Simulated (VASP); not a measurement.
# Gap, carriers and strain in Be2C, part 4 of 7

Aim: the gap of Be2C, the masses at its band edges and their response to strain. The start is a cell from a database of measured crystal structures.

VASP 6.6.1, plane waves and PAW; the level of theory is named at each step.

So far, least gap on mesh and path (eV): step 3 (bands on a dense mesh) 1.18; step 6 (k-mesh 12×12×12, points per path segment 16) 1.18.

The database entry behind the starting cell differs from later determinations by our own check (0.1 to 0.3 % short, probably kX units), so it need not match the best structure at ambient conditions.

## (7) Strained cell, atoms relaxed, strain hydrostatic -0.5 %

Level of this step: LDA; plane waves and PAW (Be, C) (VASP).

Strain can move atoms inside the cell where symmetry leaves them free, so a relaxation comes before the gap is read.

Contents of INCAR:

```
SYSTEM = Be2C
PREC = Accurate
ENCUT = 520
EDIFF = 1E-06
NELM = 100
ISMEAR = 0
SIGMA = 0.02
LREAL = .FALSE.
ALGO = Normal
GGA = CA
NBANDS = 10
LORBIT = 11
LWAVE = .FALSE.
LCHARG = .FALSE.
KPAR = 4
IBRION = 2
NSW = 30
ISIF = 2
EDIFFG = -0.003
```

Contents of POSCAR:

```
Be2C
1.0
    0.0000000000      2.1541750000      2.1541750000
    2.1541750000      0.0000000000      2.1541750000
    2.1541750000      2.1541750000      0.0000000000
Be C
2 1
Direct
    0.2500000000      0.2500000000      0.2500000000
    0.7500000000      0.7500000000      0.7500000000
    0.0000000000      0.0000000000      0.0000000000
```

Contents of KPOINTS:

```
Automatic mesh
0
Gamma
12 12 12
0 0 0
```

PAW data sets: Be and C (LDA family, release 64).

Command:

```
> mpirun -np 4 vasp_std
```

What it wrote:

```text
[... set-up lines as in an earlier step ...]
 entering main loop
       N       E                     dE             d eps       ncg     rms          rms(c)
DAV:   1    -0.129343540218E+01   -0.12934E+01   -0.39948E+03  1440   0.728E+02
DAV:   2    -0.200541915237E+02   -0.18761E+02   -0.17700E+02  1926   0.107E+02
DAV:   3    -0.206256616379E+02   -0.57147E+00   -0.57012E+00  1824   0.158E+01
DAV:   4    -0.206275592714E+02   -0.18976E-02   -0.18973E-02  1684   0.999E-01
DAV:   5    -0.206275635528E+02   -0.42814E-05   -0.42814E-05  1730   0.467E-02    0.552E+00
DAV:   6    -0.195089175246E+02    0.11186E+01   -0.34416E+00  1532   0.957E+00    0.214E+00
DAV:   7    -0.194436062754E+02    0.65311E-01   -0.18441E-01  1832   0.292E+00    0.126E+00
DAV:   8    -0.194229873456E+02    0.20619E-01   -0.16808E-02  1500   0.970E-01    0.214E-01
DAV:   9    -0.194227428869E+02    0.24446E-03   -0.60182E-04  1678   0.151E-01    0.104E-01
DAV:  10    -0.194227408216E+02    0.20653E-05   -0.80331E-05  1836   0.631E-02    0.629E-03
DAV:  11    -0.194227400812E+02    0.74042E-06   -0.40588E-06  1606   0.120E-02
   1 F= -.19422740E+02 E0= -.19422740E+02  d E =-.194227E+02
 curvature:   0.00 expect dE= 0.000E+00 dE for cont linesearch  0.000E+00
 trial: gam= 0.00000 g(F)=  0.692E-48 g(S)=  0.000E+00 ort = 0.000E+00 (trialstep = 0.100E+01)
 search vector abs. value=  0.100E-09
 reached required accuracy - stopping structural energy minimisation
```

The job ended after 2.4 s (4 MPI ranks of Intel Xeon 6975P-C (Granite Rapids), shared host; peak memory 0.47 GiB).

Parts of OUTCAR (step 7):

```text
   ENCUT  =  520.0 eV  38.22 Ry    6.18 a.u.   5.66  5.66  5.66*2*pi/ulx,y,z

   NELECT =       8.0000    total number of electrons

 E-fermi :   7.8061

 k-point     1 :       0.0000    0.0000    0.0000
  band No.  band energies     occupation
      1      -7.3019      2.00000
      2       7.6689      2.00000
      3       7.6689      2.00000
      4       7.6689      2.00000
      5      11.7190      0.00000
      6      11.7190      0.00000
      7      11.7190      0.00000
      8      14.6997      0.00000
      9      20.8019      0.00000
    ...

  Total       -0.6465882     -0.6465882     -0.6465882      0.0000000      0.0000000      0.0000000
  in kB      -51.8161866    -51.8161866    -51.8161866      0.0000000      0.0000000      0.0000000
  external PRESSURE =     -51.8161866 kB  Pullay stress =       0.0000000 kB

 POSITION                                       TOTAL-FORCE (eV/Angst)
 -----------------------------------------------------------------------------------
      1.07709      1.07709      1.07709        -0.000000     -0.000000     -0.000000
      3.23126      3.23126      3.23126         0.000000      0.000000      0.000000
      0.00000      0.00000      0.00000         0.000000      0.000000      0.000000
 -----------------------------------------------------------------------------------
    total drift:                               -0.000000     -0.000000      0.000000

  FREE ENERGIE OF THE ION-ELECTRON SYSTEM (eV)
  ---------------------------------------------------
  free  energy   TOTEN  =       -19.4227400812 eV

  energy  without entropy=      -19.4227400812  energy(sigma->0) =      -19.42274008

[... 5 parts as in an earlier step ...]

[... 12 further parts left out ...]
```

The forces vanish from the start, and no atom moves.

This step gave:

```
bands                          : 10
free energy (TOTEN)            : -19.42 eV
Fermi energy                   : 7.806 eV
pressure                       : -5.182 GPa
gap on the k-mesh              : 1.184 eV
least direct gap on the k-mesh : 4.050 eV
```

## (8) Bands of the strained cell, strain hydrostatic -0.5 %

The gap is read at the strained, relaxed geometry.

Changes to INCAR since step 7:

```diff
@@ -10,3 +10,3 @@
 GGA = CA
-NBANDS = 10
+NBANDS = 17
 LORBIT = 11
@@ -15,5 +15,2 @@
 KPAR = 4
-IBRION = 2
-NSW = 30
 ISIF = 2
-EDIFFG = -0.003
```

POSCAR is that of step 7.

KPOINTS is that of step 7.

Contents of KPOINTS_OPT:

```
Line mode
16
Line-mode
Reciprocal
  0.00000000   0.00000000   0.00000000 GAMMA
  0.50000000   0.00000000   0.50000000 X

  0.50000000   0.00000000   0.50000000 X
  0.50000000   0.25000000   0.75000000 W

  0.50000000   0.25000000   0.75000000 W
  0.37500000   0.37500000   0.75000000 K

  0.37500000   0.37500000   0.75000000 K
  0.00000000   0.00000000   0.00000000 GAMMA

  0.00000000   0.00000000   0.00000000 GAMMA
  0.50000000   0.50000000   0.50000000 L

  0.50000000   0.50000000   0.50000000 L
  0.62500000   0.25000000   0.62500000 U

  0.62500000   0.25000000   0.62500000 U
  0.50000000   0.25000000   0.75000000 W

  0.50000000   0.25000000   0.75000000 W
  0.50000000   0.50000000   0.50000000 L

  0.50000000   0.50000000   0.50000000 L
  0.37500000   0.37500000   0.75000000 K

  0.62500000   0.25000000   0.62500000 U
  0.50000000   0.00000000   0.50000000 X
```

Command:

```
> mpirun -np 4 vasp_std
```

What it wrote:

```text
[... set-up lines as in an earlier step ...]
 entering main loop
       N       E                     dE             d eps       ncg     rms          rms(c)
DAV:   1    -0.458950194695E+00   -0.45895E+00   -0.36598E+03  2448   0.423E+02
DAV:   2    -0.201660863395E+02   -0.19707E+02   -0.18704E+02  3260   0.906E+01
DAV:   3    -0.206268034006E+02   -0.46072E+00   -0.45904E+00  2786   0.988E+00
DAV:   4    -0.206275626416E+02   -0.75924E-03   -0.75919E-03  3145   0.479E-01
DAV:   5    -0.206275635625E+02   -0.92095E-06   -0.92090E-06  2841   0.164E-02    0.552E+00
DAV:   6    -0.195083848004E+02    0.11192E+01   -0.27621E+00  2632   0.563E+00    0.210E+00
DAV:   7    -0.194438005017E+02    0.64584E-01   -0.17354E-01  3087   0.182E+00    0.129E+00
DAV:   8    -0.194232165430E+02    0.20584E-01   -0.11860E-02  2795   0.615E-01    0.281E-01
DAV:   9    -0.194227532551E+02    0.46329E-03   -0.71908E-04  2867   0.123E-01    0.123E-01
DAV:  10    -0.194227404636E+02    0.12791E-04   -0.93098E-05  2903   0.456E-02    0.503E-03
DAV:  11    -0.194227400959E+02    0.36774E-06   -0.15066E-06  2433   0.624E-03
   1 F= -.19422740E+02 E0= -.19422740E+02  d E =-.522810E-66
 Start KPOINTS_OPT (optional k-point list driver)
k-point batch [1-72\160]
       N       E                     dE             ncg
DAV:   1     0.231242153232E+04   -0.17140E+05     2448
DAV:   2     0.901988969890E+03   -0.14104E+04     3204
DAV:   3     0.869215171805E+03   -0.32774E+02     2812
DAV:   4     0.869170269281E+03   -0.44903E-01     3248
DAV:   5     0.869170211631E+03   -0.57650E-04     2928
DAV:   6     0.869170211503E+03   -0.12823E-06     2747
[...]
k-point batch [145-160\160]
       N       E                     dE             ncg
DAV:   1     0.203461888076E+05   -0.56828E+04      544
DAV:   2     0.200224961832E+05   -0.32369E+03      731
DAV:   3     0.200165872022E+05   -0.59090E+01      652
DAV:   4     0.200165803153E+05   -0.68869E-02      719
DAV:   5     0.200165803089E+05   -0.64843E-05      693
DAV:   6     0.200165803089E+05   -0.85493E-08      703
```

Wall time 5.8 s (4 MPI ranks); peak memory 0.54 GiB.

OUTCAR, selected parts (step 8):

```text
   NELECT =       8.0000    total number of electrons

 E-fermi :   7.9072

 k-point     1 :       0.0000    0.0000    0.0000
  band No.  band energies     occupation
      1      -7.3018      2.00000
      2       7.6691      2.00000
      3       7.6691      2.00000
      4       7.6691      2.00000
      5      11.7190      0.00000
      6      11.7190      0.00000
      7      11.7190      0.00000
      8      14.6999      0.00000
      9      20.8019      0.00000
    ...

  Total       -0.6476537     -0.6476537     -0.6476537      0.0000000      0.0000000     -0.0000000
  in kB      -51.9015701    -51.9015701    -51.9015701      0.0000000      0.0000000     -0.0000000
  external PRESSURE =     -51.9015701 kB  Pullay stress =       0.0000000 kB

 POSITION                                       TOTAL-FORCE (eV/Angst)
 -----------------------------------------------------------------------------------
      1.07709      1.07709      1.07709         0.000000      0.000000      0.000000
      3.23126      3.23126      3.23126        -0.000000     -0.000000     -0.000000
      0.00000      0.00000      0.00000        -0.000000      0.000000      0.000000
 -----------------------------------------------------------------------------------
    total drift:                               -0.000000     -0.000000      0.000000

  FREE ENERGIE OF THE ION-ELECTRON SYSTEM (eV)
  ---------------------------------------------------
  free  energy   TOTEN  =       -19.4227400959 eV

  energy  without entropy=      -19.4227400959  energy(sigma->0) =      -19.42274010

[... 8 parts as in an earlier step ...]

[... 9 further parts left out ...]
```

Numbers from this step:

| Item | Value |
| --- | --- |
| bands | 17 |
| Fermi energy | 7.907 eV |
| pressure | -5.190 GPa |
| least gap on mesh and path | 1.184 eV |
| least direct gap on mesh and path | 4.050 eV |

The electronic bands at the labelled points (eV, zero at the valence-band top; v1 is the highest filled band, c1 the lowest empty one):

```
          point     v3     v2     v1    c1    c2     c3     c4
              Γ   0.00   0.00   0.00  4.05  4.05   4.05   7.03
0.47 of the way  -2.95  -2.95  -2.79  4.54  4.84   8.06   8.06
              X  -6.75  -4.80  -4.80  1.18  5.90  13.24  13.24
0.47 of the way  -6.55  -5.58  -5.13  2.77  6.81  11.45  13.42
              W  -6.36  -5.91  -5.91  5.71  8.23   9.62   9.62
0.47 of the way  -6.73  -6.18  -4.88  4.52  8.58   9.47  11.13
              K  -6.93  -6.28  -4.05  3.35  8.41  11.59  11.62
0.47 of the way  -5.41  -3.89  -1.30  5.80  6.49   7.97   8.60
              Γ   0.00   0.00   0.00  4.05  4.05   4.05   7.03
0.47 of the way  -4.46  -1.10  -1.10  5.39  5.39   6.21   8.50
              L  -8.78  -1.86  -1.86  4.95  4.95   7.28   9.81
0.47 of the way  -8.33  -3.68  -2.78  4.59  6.98   8.70  10.60
              U  -6.93  -6.28  -4.05  3.35  8.41  11.59  11.62
0.47 of the way  -6.77  -6.20  -4.72  4.29  8.55   9.70  11.33
              W  -6.36  -5.91  -5.91  5.71  8.23   9.62   9.62
0.53 of the way  -8.18  -3.93  -3.27  5.12  6.53   9.55  10.67
              L  -8.78  -1.86  -1.86  4.95  4.95   7.28   9.81
0.53 of the way  -8.20  -4.09  -2.98  4.45  7.51   9.07  10.58
              K  -6.93  -6.28  -4.05  3.35  8.41  11.59  11.62
      jump to U  -6.93  -6.28  -4.05  3.35  8.41  11.59  11.62
0.47 of the way  -6.62  -5.72  -4.59  2.14  6.56  12.69  12.70
              X  -6.75  -4.80  -4.80  1.18  5.90  13.24  13.24
```

Of the projections kept (Be, C), the largest for each band there; the rest of the weight can lie on other orbitals:

```
point       v3       v2       v1       c1       c2       c3       c4
    Γ   C 0.88   C 0.88   C 0.88  Be 1.00  Be 1.00  Be 1.00   C 0.76
    X  Be 0.63  Be 0.58  Be 0.58  Be 0.51  Be 1.00   C 0.59   C 0.59
    W  Be 0.68  Be 0.61  Be 0.61   C 0.95  Be 0.68  Be 0.94  Be 0.94
    K  Be 0.68  Be 0.62  Be 0.55  Be 0.58  Be 0.87   C 0.56  Be 0.50
    Γ   C 0.88   C 0.88   C 0.88  Be 1.00  Be 1.00  Be 1.00   C 0.76
    L  Be 0.70   C 0.62   C 0.62  Be 1.00  Be 1.00  Be 0.65   C 0.73
```

The electronic bands as a text plot (rows in eV, shown from -8.0 to 6.6 only):

```
    6.3 |         ++         + +      +              ++   +    +
    5.7 |  +   +++    +      +++     ++    +      +++  +        +
    5.1 | + +++      +     ++  ++   ++ +++++     +   ++++++
    4.5 |++++          +        ++ +        +              +
    3.9 |+   +      +    ++      ++          ++ +           +
    3.2 |     +         +                      +             +
    2.6 |          +                                          +
    2.0 |      +                                               +
    1.4 |       +++                                             +
    0.8 |
    0.2 |*                       **
   -0.4 |**                   **** **
   -1.0 | **                 *  *    **
   -1.6 |  *                    *      ****             *
   -2.2 |   *               *  *    *      *           * **
   -2.8 |                  *  *            **         *   **
   -3.4 |    **          **    *     *      **       *      *
   -4.0 |     **        *    **               **    **     * **
   -4.7 |       ***    *    *                *  *              **
   -5.3 |      *  ***      * *        *          * **       *  *
   -5.9 |           ***  **                   *  ***         *
   -6.5 |       *********   *          *       ****           ***
   -7.1 |               ****                  ***  *         *
   -7.7 |                               *    *      *       *
         Γ       X    W  K        Γ      L     U  W     L   K|U X
```

The path shows an indirect gap of 1.18 eV (valence top at Γ, conduction bottom at X). The least direct gap is 4.05 eV.

## (9) Strained cell, atoms relaxed, strain hydrostatic 0.5 %

Changes to INCAR since step 8:

```diff
@@ -10,3 +10,3 @@
 GGA = CA
-NBANDS = 17
+NBANDS = 10
 LORBIT = 11
@@ -15,2 +15,5 @@
 KPAR = 4
+IBRION = 2
+NSW = 30
 ISIF = 2
+EDIFFG = -0.003
```

Contents of POSCAR:

```
Be2C
1.0
    0.0000000000      2.1758250000      2.1758250000
    2.1758250000      0.0000000000      2.1758250000
    2.1758250000      2.1758250000      0.0000000000
Be C
2 1
Direct
    0.2500000000      0.2500000000      0.2500000000
    0.7500000000      0.7500000000      0.7500000000
    0.0000000000      0.0000000000      0.0000000000
```

KPOINTS is that of step 8.

Command:

```
> mpirun -np 4 vasp_std
```

What it wrote:

```text
[... set-up lines as in an earlier step ...]
 entering main loop
       N       E                     dE             d eps       ncg     rms          rms(c)
DAV:   1    -0.535461417858E+00   -0.53546E+00   -0.39543E+03  1440   0.727E+02
DAV:   2    -0.199805681103E+02   -0.19445E+02   -0.18657E+02  2004   0.109E+02
DAV:   3    -0.205581957369E+02   -0.57763E+00   -0.57628E+00  1860   0.160E+01
DAV:   4    -0.205599050459E+02   -0.17093E-02   -0.17088E-02  1740   0.966E-01
[...]
DAV:   9    -0.193923360344E+02    0.26881E-03   -0.65360E-04  1690   0.155E-01    0.107E-01
DAV:  10    -0.193923331382E+02    0.28962E-05   -0.93606E-05  1844   0.671E-02    0.654E-03
DAV:  11    -0.193923323470E+02    0.79122E-06   -0.41512E-06  1622   0.123E-02
   1 F= -.19392332E+02 E0= -.19392332E+02  d E =-.193923E+02
[...]
reached required accuracy - stopping structural energy minimisation
```

Run time: 2.4 s. Hardware: 4 MPI ranks; peak memory 0.47 GiB; 7.8 s of CPU time.

From OUTCAR (step 9):

```text
  Total       -1.3891317     -1.3891317     -1.3891317     -0.0000000     -0.0000000      0.0000000
  in kB     -108.0319289   -108.0319289   -108.0319289     -0.0000000     -0.0000000      0.0000000
  external PRESSURE =    -108.0319289 kB  Pullay stress =       0.0000000 kB

 POSITION                                       TOTAL-FORCE (eV/Angst)
 -----------------------------------------------------------------------------------
      1.08791      1.08791      1.08791        -0.000000     -0.000000     -0.000000
      3.26374      3.26374      3.26374         0.000000      0.000000      0.000000
      0.00000      0.00000      0.00000         0.000000      0.000000      0.000000
 -----------------------------------------------------------------------------------
    total drift:                               -0.000000     -0.000000      0.000000

  FREE ENERGIE OF THE ION-ELECTRON SYSTEM (eV)
  ---------------------------------------------------
  free  energy   TOTEN  =       -19.3923323470 eV

  energy  without entropy=      -19.3923323470  energy(sigma->0) =      -19.39233235

[... 2 parts as in an earlier step ...]

[... 2 further parts left out ...]
[key lines of the parts left out:]
E-fermi :   7.4594
```

The forces vanish from the start, and no atom moves.

(Continued in part 5 of 7.)

[Lines on the potential files, build, host, timing and source positions are cut from VASP's logs without a mark.]

[Logs are printed without paths, hosts, clocks, repeated set-up lines and the standing remarks that a program may print on its own settings, such as how far it seeks lower states.]

[Hosts, paths, dates, database ids (printed as entryN), source tags and the programs' standing remarks are cut or masked in the printed files.]

[In band tables of VASP the shares of atoms and orbitals are scaled to a sum of 1 inside the atoms' spheres.]
